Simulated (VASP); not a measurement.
VASP 6.6.1 run: H₄C

INCAR

```
LREAL = .FALSE.
SIGMA = 0.02
NBANDS = 12
ISMEAR = -1
EDIFF = 1E-7
PREC = Accurate
IBRION = -1
NSW = 0
GGA = PE
ENCUT = 520
LWAVE = .FALSE.
NELM = 120
LMAXMIX = 4
ISIF = 2
LCHARG = .FALSE.
LASPH = .TRUE.
```

KPOINTS

```
KPOINTS created by Atomic Simulation Environment
0
Gamma
8 8 8
0 0 0
```

POSCAR

```
H  C
 1.0000000000000000
    -2.2526877391000002    2.3013457942000000    2.2526877391000002
     2.2526877391000002   -2.3013457942000000    2.2526877391000002
     2.2526877391000002    2.3013457942000000   -2.2526877391000002
 H   C
   4   1
Cartesian
  1.6239356645632876  1.6726513384167323 -1.6239356645632876
 -1.6239356645632876  1.6726513384167325  1.6239356645632876
  1.6239356645632876 -1.6726513384167325  1.6239356645632876
  0.6287520745367127  0.6286944557832674  0.6287520745367127
  0.0000000000000000  0.0000000000000000  0.0000000000000000
```

The recommended PBE PAW datasets give the neutral cell 8 valence electrons.

Command

```
mpirun -np 1 vasp_std
```

How does this run end, and what does it give?

It converged. Results: gap between bands v and c on the k mesh 7.91 eV; least direct gap on the k mesh 7.91 eV; pressure 1.7 GPa; largest force 0.21 eV/Å. Band v is the last that the valence electrons fill when counted band by band, and c is the next.

OSZICAR

```
N       E                     dE             d eps       ncg     rms          rms(c)
DAV:   1     0.217958689452E+01    0.21796E+01   -0.35258E+03  1416   0.549E+02
DAV:   2    -0.256533083153E+02   -0.27833E+02   -0.27129E+02  1708   0.101E+02
DAV:   3    -0.271887891395E+02   -0.15355E+01   -0.15327E+01  1812   0.227E+01
DAV:   4    -0.272018414465E+02   -0.13052E-01   -0.13051E-01  1668   0.254E+00
DAV:   5    -0.272019411452E+02   -0.99699E-04   -0.99698E-04  1848   0.208E-01    0.877E+00
DAV:   6    -0.244171907633E+02    0.27848E+01   -0.74155E+00  1588   0.114E+01    0.430E+00
DAV:   7    -0.240924171956E+02    0.32477E+00   -0.85441E-01  1680   0.449E+00    0.228E+00
DAV:   8    -0.240332076017E+02    0.59210E-01   -0.99880E-02  1596   0.183E+00    0.241E-01
DAV:   9    -0.240342655493E+02   -0.10579E-02   -0.29057E-03  1688   0.302E-01    0.137E-01
DAV:  10    -0.240355668413E+02   -0.13013E-02   -0.10759E-03  1480   0.224E-01    0.308E-02
DAV:  11    -0.240355937403E+02   -0.26899E-04   -0.76888E-05  1720   0.523E-02    0.730E-03
DAV:  12    -0.240355988182E+02   -0.50779E-05   -0.73858E-06  1588   0.178E-02    0.421E-03
DAV:  13    -0.240355984969E+02    0.32127E-06   -0.93104E-07  1816   0.423E-03    0.577E-04
DAV:  14    -0.240355984264E+02    0.70481E-07   -0.34905E-08  1352   0.135E-03
   1 F= -.24035598E+02 E0= -.24035598E+02  d E =-.138955E-11
```

On sound settings PBE gives a gap of 7.91 eV on its mesh and a pressure of 1.7 GPa for the intended cell.

Cost: the VASP run behind this (5 atoms in its input) took 22 s of wall time on one MPI rank of Intel Xeon Platinum 8488C. The host was shared with other jobs, which can slow a run.
